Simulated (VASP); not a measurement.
## ErPaO4: single point with LDA+U

The system is ErPaO4.

```xyz
6
Lattice="3.7314 0.0000 0.0000 0.0000 3.7314 0.0000 0.0000 0.0000 5.2641" Properties=species:S:1:pos:R:3 pbc="T T T"
Er    0.0000    0.0000    0.0000
O     1.8657    0.0000    3.9061
O     0.0000    1.8657    1.3527
O     1.8657    0.0000    1.3580
O     0.0000    1.8657    3.9114
Pa    1.8657    1.8657    2.6321
```

The cell comes from a database or a generator and needn't be the stable form of this composition.

| Property | Result |
| --- | --- |
| Program | VASP 6.6.1 |
| Task | single point |
| Functional | LDA |
| Potentials or basis | VASP PAW PBE potentials, release 64 (Er, O, Pa) |
| Cutoff | 520 eV |
| k mesh | 6 × 6 × 4 |
| Occupations | gaussian, width 0.05 eV |
| Spin | collinear spin, typed start |
| Starting moments | [3.21, 0.0, 0.0, 0.0, 0.0, 0.0] μB |
| Hubbard terms | Er f U = 4.0 eV |
| Dipole correction | no |
| Further INCAR settings | ALGO = Normal; EDIFF = 1e-07; NBANDS = 42 |

| Quantity | Value |
| --- | --- |
| Pressure | 1.0 GPa |
| Largest force | 0.096 eV/Å |
| Band gap on the k mesh | 2.24 eV, indirect (least direct gap 2.34 eV) |
| Net moment | 3.00 μB per cell |
| Site moments | Er +2.92; O +0.01; Pa -0.00 μB |
| Valence electrons inside the program's atomic spheres | Er 19.48; O 5.05; Pa 11.08 |

Forces on the atoms (eV/Å):
```
Er   0.000  0.000  0.000
O    0.000  0.000  0.096
O    0.000  0.000 -0.011
O    0.000  0.000 -0.096
O    0.000  0.000  0.011
Pa   0.000  0.000  0.000
```

Stress tensor (GPa, compression positive):
```
0.83 0.00 0.00
0.00 1.06 0.00
0.00 0.00 1.05
```

Levels at points of the mesh, in eV from the valence-band top:
Spin up:
| k point | band 29 | band 30 | band 31 | band 32 | band 33 | band 34 |
| --- | --- | --- | --- | --- | --- | --- |
| (0.00, 0.00, 0.00) | -1.24 | -1.16 | -0.90 | 2.97 | 3.64 | 3.65 |
| (0.50, 0.00, 0.00) | -1.71 | -0.68 | -0.58 | 2.76 | 3.23 | 3.52 |
| (0.00, 0.50, 0.00) | -1.70 | -0.69 | -0.58 | 2.76 | 3.23 | 3.53 |
| (0.50, 0.50, 0.00) | -1.11 | -1.00 | 0.00 | 3.12 | 3.13 | 3.26 |
| (0.00, 0.00, 0.50) | -1.11 | -0.66 | -0.66 | 2.89 | 3.51 | 3.51 |
| (0.50, 0.00, 0.50) | -1.21 | -1.19 | -0.98 | 2.96 | 3.28 | 3.47 |
| (0.00, 0.50, 0.50) | -1.22 | -1.21 | -1.00 | 2.96 | 3.28 | 3.47 |
| (0.50, 0.50, 0.50) | -1.85 | -0.90 | -0.25 | 2.53 | 3.15 | 3.15 |
Spin down:
| k point | band 26 | band 27 | band 28 | band 29 | band 30 | band 31 |
| --- | --- | --- | --- | --- | --- | --- |
| (0.00, 0.00, 0.00) | -1.24 | -1.16 | -0.89 | 2.40 | 2.40 | 2.43 |
| (0.50, 0.00, 0.00) | -1.57 | -0.56 | -0.55 | 2.28 | 2.42 | 2.44 |
| (0.00, 0.50, 0.00) | -1.57 | -0.57 | -0.55 | 2.28 | 2.42 | 2.44 |
| (0.50, 0.50, 0.00) | -1.05 | -0.83 | -0.48 | 2.34 | 2.34 | 2.62 |
| (0.00, 0.00, 0.50) | -1.10 | -0.83 | -0.83 | 2.37 | 2.50 | 2.50 |
| (0.50, 0.00, 0.50) | -1.22 | -1.09 | -0.79 | 2.24 | 2.25 | 2.43 |
| (0.00, 0.50, 0.50) | -1.25 | -1.09 | -0.80 | 2.24 | 2.25 | 2.43 |
| (0.50, 0.50, 0.50) | -1.42 | -0.84 | -0.70 | 2.35 | 2.35 | 2.54 |

Eigenvalues of the final occupation matrices:
```tsv
site	spin	trace	eigenvalues
site 1 f	1	7.00	1.00 1.00 1.00 1.00 1.00 1.00 1.01
site 1 f	2	4.08	0.02 0.02 0.07 0.99 0.99 0.99 1.00
```

Run time: 36 min on 1 thread of Intel(R) Xeon(R) Platinum 8488C (Sapphire Rapids) (shared host), peak memory 0.37 GiB.

Caveat: the magnetic or orbital state may not be the lowest; the PAW data sets were made with another functional, which shifts forces and pressure a little; spin-orbit coupling is left out, which moves the levels of the heavy elements. A k mesh can miss the band edges.
